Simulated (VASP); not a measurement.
# Lattice of TlBi2 across functionals and dispersion corrections

Wanted: equilibrium cells of TlBi2 at many levels, with their cost. The levels: LDA, PBEsol, r2SCAN, r2SCAN + rVV10, PBEsol + D3(BJ), SCAN and optB86b-vdW. LASPH is on for some levels and off for others; the table marks which. The start is a computed cell from the Materials Project.

Calculated with VASP 6.6.1; LDA; plane waves and PAW (Tl_d, Bi_d), in the first sound run; inputs show where later runs differ.

## Step 1: Set-up

Before any relaxation, the start is as follows. The structure is hexagonal, space group P6/mmm (No. 191). The conventional cell has a = 5.709 Å, b = 5.709 Å, c = 3.394 Å, α = 90.00°, β = 90.00°, γ = 120.00°. Nearest to Tl lie 2 Tl at 3.39 Å and 12 Bi at 3.71 Å. Nearest to Bi lie 5 Bi at 3.30 to 3.39 Å and 6 Tl at 3.71 Å. Farther neighbours are not listed.

## Step 2: Relaxation with LDA

The start need not lie at this functional's minimum. ISIF = 3 frees volume, shape and positions, and EDIFFG sets the threshold on forces and stress at which the search stops. LDA, the lowest rung, knows the local density alone.

INCAR

```
SYSTEM = TlBi2
PREC = Accurate
ENCUT = 520
EDIFF = 1E-06
NELM = 100
ISMEAR = -1
SIGMA = 0.05
LREAL = .FALSE.
ALGO = Normal
GGA = CA
NBANDS = 27
LORBIT = 11
LWAVE = .FALSE.
LCHARG = .FALSE.
KPAR = 4
IBRION = 2
NSW = 60
ISIF = 3
EDIFFG = -0.01
```

POSCAR

```
TlBi2
1.0
    5.7086645028      0.0000000000      0.0000000000
   -2.8543322514      4.9438484811      0.0000000000
    0.0000000000      0.0000000000      3.3937555800
Tl Bi
1 2
Direct
    0.0000000000      0.0000000000      0.0000000000
    0.6666666700      0.3333333300      0.5000000000
    0.3333333300      0.6666666700      0.5000000000
```

KPOINTS

```
Automatic mesh
0
Gamma
5 5 7
0 0 0
```

The projector-augmented-wave data sets are Tl_d and Bi_d (PBE family, release 64).

Run with:

```bash
$ mpirun -np 4 vasp_std
```

The program printed:

```text
[banner, memory and clock lines left out]
running    4 mpi-ranks, on    1 nodes
 distrk:  each k-point on    1 cores,    4 groups
 distr:  one band on    1 cores,    1 groups

 POSCAR found type information on POSCAR TlBi
 POSCAR found :  2 types and       3 ions
|                                                                             |
|               ----> ADVICE to this user running VASP <----                  |
|                                                                             |
|     You enforced a specific xc type in the INCAR file but a different       |
|     [... a line on the potential file left out ...]
|     I HOPE YOU KNOW WHAT YOU ARE DOING!                                     |
|                                                                             |

 LDA part: xc-table for (Slater(with rela. corr.)+CA(PZ))
 , standard interpolation
 POSCAR, INCAR and KPOINTS ok, starting setup
 FFT: planning ... GRIDC
 FFT: planning ... GRID_SOFT
 FFT: planning ... GRID
 WAVECAR not read
 entering main loop
       N       E                     dE             d eps       ncg     rms          rms(c)
DAV:   1     0.418292083659E+03    0.41829E+03   -0.22433E+04  1080   0.178E+03
DAV:   2     0.235909104537E+02   -0.39470E+03   -0.38800E+03  1091   0.476E+02
DAV:   3    -0.109638173026E+02   -0.34555E+02   -0.34019E+02  1251   0.155E+02
DAV:   4    -0.122336252058E+02   -0.12698E+01   -0.12450E+01  1216   0.297E+01
DAV:   5    -0.122929654423E+02   -0.59340E-01   -0.59333E-01  1428   0.616E+00    0.201E+00
DAV:   6    -0.122122026603E+02    0.80763E-01   -0.17976E-01  1215   0.412E+00    0.127E+00
DAV:   7    -0.121986162866E+02    0.13586E-01   -0.60247E-02  1258   0.239E+00    0.622E-01
DAV:   8    -0.121979446499E+02    0.67164E-03   -0.33196E-03  1247   0.430E-01    0.531E-02
DAV:   9    -0.121979280619E+02    0.16588E-04   -0.33680E-04  1299   0.123E-01    0.266E-02
DAV:  10    -0.121979243207E+02    0.37413E-05   -0.40825E-05  1211   0.697E-02    0.782E-03
DAV:  11    -0.121979242033E+02    0.11733E-06   -0.35656E-06   906   0.148E-02
   1 F= -.12197924E+02 E0= -.12190060E+02  d E =-.121979E+02
 curvature:   0.00 expect dE= 0.000E+00 dE for cont linesearch  0.000E+00
 trial: gam= 0.00000 g(F)=  0.200E-42 g(S)=  0.195E+00 ort = 0.000E+00 (trialstep = 0.100E+01)
 search vector abs. value=  0.195E+00
 bond charge predicted
       N       E                     dE             d eps       ncg     rms          rms(c)
DAV:   1    -0.171431251113E+02   -0.49452E+01   -0.11678E+02  1165   0.118E+02    0.118E+01
DAV:   2    -0.128834538883E+02    0.42597E+01   -0.10649E+01  1169   0.374E+01    0.433E+00
DAV:   3    -0.122687014253E+02    0.61475E+00   -0.25370E+00  1309   0.184E+01    0.142E+00
DAV:   4    -0.122693767785E+02   -0.67535E-03   -0.11951E-01  1193   0.216E+00    0.666E-01
DAV:   5    -0.122726732219E+02   -0.32964E-02   -0.13624E-02  1383   0.854E-01    0.253E-01
DAV:   6    -0.122736776260E+02   -0.10044E-02   -0.18258E-03  1226   0.268E-01    0.234E-02
DAV:   7    -0.122736748469E+02    0.27792E-05   -0.95305E-05  1251   0.959E-02    0.115E-02
DAV:   8    -0.122736715847E+02    0.32621E-05   -0.20018E-05  1267   0.438E-02    0.290E-03
DAV:   9    -0.122736713998E+02    0.18491E-06   -0.15136E-06   755   0.123E-02
   2 F= -.12273671E+02 E0= -.12266650E+02  d E =-.757472E-01
[...]
3 F= -.12279942E+02 E0= -.12272836E+02  d E =-.820183E-01
[...]
4 F= -.12282492E+02 E0= -.12275591E+02  d E =-.254958E-02
[...]
5 F= -.12282496E+02 E0= -.12275585E+02  d E =-.255341E-02
[...]
6 F= -.12282496E+02 E0= -.12275589E+02  d E =-.255360E-02
 curvature:  -0.38 expect dE=-0.239E-04 dE for cont linesearch -0.507E-07
 ZBRENT: accuracy reached
 trial: gam=-0.00162 g(F)=  0.577E-44 g(S)=  0.629E-04 ort =-0.274E-04 (trialstep = 0.953E+00)
 search vector abs. value=  0.630E-04
 bond charge predicted
       N       E                     dE             d eps       ncg     rms          rms(c)
DAV:   1    -0.122839023193E+02   -0.14064E-02   -0.36171E-02  1167   0.232E+00    0.197E-01
DAV:   2    -0.122827157950E+02    0.11865E-02   -0.24650E-03  1156   0.593E-01    0.758E-02
DAV:   3    -0.122825144657E+02    0.20133E-03   -0.85466E-04  1210   0.339E-01    0.300E-02
DAV:   4    -0.122825156269E+02   -0.11612E-05   -0.52157E-05  1140   0.451E-02    0.460E-03
DAV:   5    -0.122825153746E+02    0.25232E-06   -0.11465E-05  1203   0.329E-02    0.547E-03
DAV:   6    -0.122825152949E+02    0.79669E-07   -0.76683E-07   576   0.967E-03
   7 F= -.12282515E+02 E0= -.12275601E+02  d E =-.192019E-04
 trial-energy change:   -0.000019  1 .order   -0.000015   -0.000060    0.000030
 step:   0.6886(harm=  0.6326)  dis= 0.00000  next Energy=   -12.282519 (dE=-0.233E-04)
 reached required accuracy - stopping structural energy minimisation
```

It took 48 s on 4 MPI ranks of AMD EPYC 7R43, shared host; peak memory 0.76 GiB.

The logs omit lines about the potential files and the build; timing stands in the text.

Parts of OUTCAR (step 2):

```text
ion  position               nearest neighbor table
   1  0.000  0.000  0.000-   2 3.71   3 3.71   2 3.71   3 3.71   3 3.71   3 3.71   2 3.71   2 3.71
                             2 3.71   2 3.71   3 3.71   3 3.71
   2  0.667  0.333  0.500-   3 3.30   3 3.30   3 3.30   1 3.71   1 3.71   1 3.71   1 3.71   1 3.71
                             1 3.71
   3  0.333  0.667  0.500-   2 3.30   2 3.30   2 3.30   1 3.71   1 3.71   1 3.71   1 3.71   1 3.71
                             1 3.71

  LATTYP: Found a hexagonal cell.
 ALAT       =     5.7086645028
 C/A-ratio  =     0.5944920355

 Subroutine GETGRP returns: Found 24 space group operations
 (whereof 24 operations were pure point group operations)

The static configuration has the point symmetry D_6h.

 Found     20 irreducible k-points:

   k-points           NKPTS =     20   k-points in BZ     NKDIM =     20   number of bands    NBANDS=     27

   dimension x,y,z NGX =    42 NGY =   42 NGZ =   28
   dimension x,y,z NGXF=    84 NGYF=   84 NGZF=   56

   ENCUT  =  520.0 eV  38.22 Ry    6.18 a.u.  10.61 10.61  6.31*2*pi/ulx,y,z

   NELECT =      43.0000    total number of electrons

 k-points in reciprocal lattice and weights: Automatic mesh
   0.00000000  0.00000000  0.00000000       0.006
   0.20000000  0.00000000  0.00000000       0.034
   0.40000000  0.00000000  0.00000000       0.034
   0.20000000  0.20000000  0.00000000       0.034
   0.40000000  0.20000000  0.00000000       0.034
   0.00000000  0.00000000  0.14285714       0.011
   0.20000000  0.00000000  0.14285714       0.069
   0.40000000  0.00000000  0.14285714       0.069
   0.20000000  0.20000000  0.14285714       0.069
[...]
0.20000000  0.20000000  0.42857143       0.069
   0.40000000  0.20000000  0.42857143       0.069

 average (electrostatic) potential at core
       1 -81.9155       2-103.3127       3-103.3127

 E-fermi :   7.2531

 k-point     1 :       0.0000    0.0000    0.0000
  band No.  band energies     occupation
    ...
     18       1.2460      2.00000
     19       4.0493      2.00000
     20       4.0493      2.00000
     21       5.2917      2.00000
     22       5.2917      2.00000
     23      10.2238      0.00000
     24      13.5907      0.00000
     25      14.1735      0.00000
     26      14.1735      0.00000
     27      14.7366      0.00000

 k-point     2 :       0.2000    0.0000    0.0000
  band No.  band energies     occupation
    ...
     18       0.7167      2.00000
     19       3.3213      2.00000
     20       4.2039      2.00000
     21       6.5018      2.00000
     22       7.0727      1.94720
     23      10.4843      0.00000
     24      11.9127      0.00000
     25      13.1958      0.00000
     26      13.2683      0.00000
     27      14.8943      0.00000

 k-point     3 :       0.4000    0.0000    0.0000
  band No.  band energies     occupation
    ...
     16      -3.7572      2.00000
     17      -3.4083      2.00000
     18       0.0372      2.00000
     19       2.7300      2.00000
     20       5.8601      2.00000
     21       8.3874      0.00000
     22       8.4888      0.00000
     23      10.2250      0.00000
     24      11.1029      0.00000
     25      11.1469      0.00000
    ...

  Total       -0.0184727     -0.0184727     -0.0187881      0.0000000      0.0000000     -0.0000000
  in kB       -0.3318742     -0.3318742     -0.3375414      0.0000000      0.0000000     -0.0000000
  external PRESSURE =      -0.3337633 kB  Pullay stress =       0.0000000 kB

  energy-cutoff  :      520.00
  volume of cell :       89.18
      direct lattice vectors                 reciprocal lattice vectors
     5.623911850 -0.000000000 -0.000000000     0.177812175  0.102659907 -0.000000000
    -2.811955925  4.870450531  0.000000000     0.000000000  0.205319815 -0.000000000
     0.000000000  0.000000000  3.255814539     0.000000000  0.000000000  0.307142802

 POSITION                                       TOTAL-FORCE (eV/Angst)
 -----------------------------------------------------------------------------------
      0.00000      0.00000      0.00000        -0.000000      0.000000      0.000000
      2.81196      1.62348      1.62791        -0.000000     -0.000000      0.000000
     -0.00000      3.24697      1.62791         0.000000      0.000000     -0.000000
 -----------------------------------------------------------------------------------
    total drift:                                0.000000     -0.000000     -0.000000

  FREE ENERGIE OF THE ION-ELECTRON SYSTEM (eV)
  ---------------------------------------------------
  free  energy   TOTEN  =       -12.2825152949 eV

  energy  without entropy=      -12.2686865879  energy(sigma->0) =      -12.27560094

 reached required accuracy - stopping structural energy minimisation

 total charge
# of ion       s       p       d       tot
------------------------------------------
    1        1.216   0.353   9.645  11.214
    2        1.545   1.330   9.923  12.798
    3        1.545   1.330   9.923  12.798
--------------------------------------------------
tot          4.305   3.013  29.491  36.810

[... 3 further parts left out ...]
```

CONTCAR:

```
TlBi2
   1.00000000000000
     5.6239118497566496   -0.0000000000000000   -0.0000000000000000
    -2.8119559248783248    4.8704505305266572    0.0000000000000000
     0.0000000000000000    0.0000000000000000    3.2558145387960873
  Tl              Bi
     1     2
Direct
     0.0000000000000000    0.0000000000000000    0.0000000000000000
     0.6666666699999979    0.3333333300000021    0.5000000000000000
     0.3333333300000021    0.6666666699999979    0.5000000000000000
```

This run has no spin polarisation. Its electron count is odd, so without a moment it is a metal by construction. The k-mesh is coarse for a metal. The PAW data sets were made with PBE, though LDA sets exist; this is a small mismatch. The run keeps the 24 symmetry operations of its start, so it cannot find a distortion of lower symmetry.

Step by step:

```
step  energy less that of the first step (eV)  largest force (eV/Å)  pressure (GPa)  volume (Å³)
   1                                   0.0000                0.0000           -3.22        95.78
   2                                  -0.0757                0.0000            1.32        87.14
   3                                  -0.0820                0.0000            0.17        88.87
   4                                  -0.0846                0.0000            0.07        89.04
   5                                  -0.0846                0.0000            0.06        89.03
   6                                  -0.0846                0.0000            0.06        89.03
   7                                  -0.0846                0.0000           -0.03        89.18
```

```
conventional cell, symmetrised  before  after  change
                         a (Å)   5.709  5.624  -1.5 %
                         b (Å)   5.709  5.624  -1.5 %
                         c (Å)   3.394  3.256  -4.1 %
              volume (Å³/atom)   31.93  29.73  -6.9 %
```

Final coordinates:

```xyz
3
Lattice="5.6239 0.0000 0.0000 -2.8120 4.8705 0.0000 0.0000 0.0000 3.2558" Properties=species:S:1:pos:R:3 pbc="T T T"
Tl    0.0000    0.0000    0.0000
Bi    2.8120    1.6235    1.6279
Bi    0.0000    3.2470    1.6279
```

Numbers from this step:

```
electrons                       : 43
bands                           : 27
irreducible k-points            : 20
symmetry operations             : 24
free energy (TOTEN)             : -12.28 eV
energy at zero smearing         : -12.28 eV
Fermi energy                    : 7.253 eV
pressure                        : -0.03338 GPa
metallic                        : yes
SCF cycles over all ionic steps : 49
```

It ends with forces that vanish by symmetry and a pressure of -0.03 GPa. The conventional cell has a = 5.624 and c = 3.256 Å.

[end of part 1 of 3]

[Lines on the potential files, build, host, timing and source positions are cut from VASP's logs without a mark.]

[Logs are printed without paths, hosts, clocks, repeated set-up lines and the standing remarks that a program may print on its own settings, such as how far it seeks lower states.]

[Hosts, paths, dates, database ids (printed as entryN), source tags and the programs' standing remarks are cut or masked in the printed files.]

[A measured line is paired with the nearest computed mode of its activity, which favours agreement.]

[In band tables of VASP the shares of atoms and orbitals are scaled to a sum of 1 inside the atoms' spheres.]
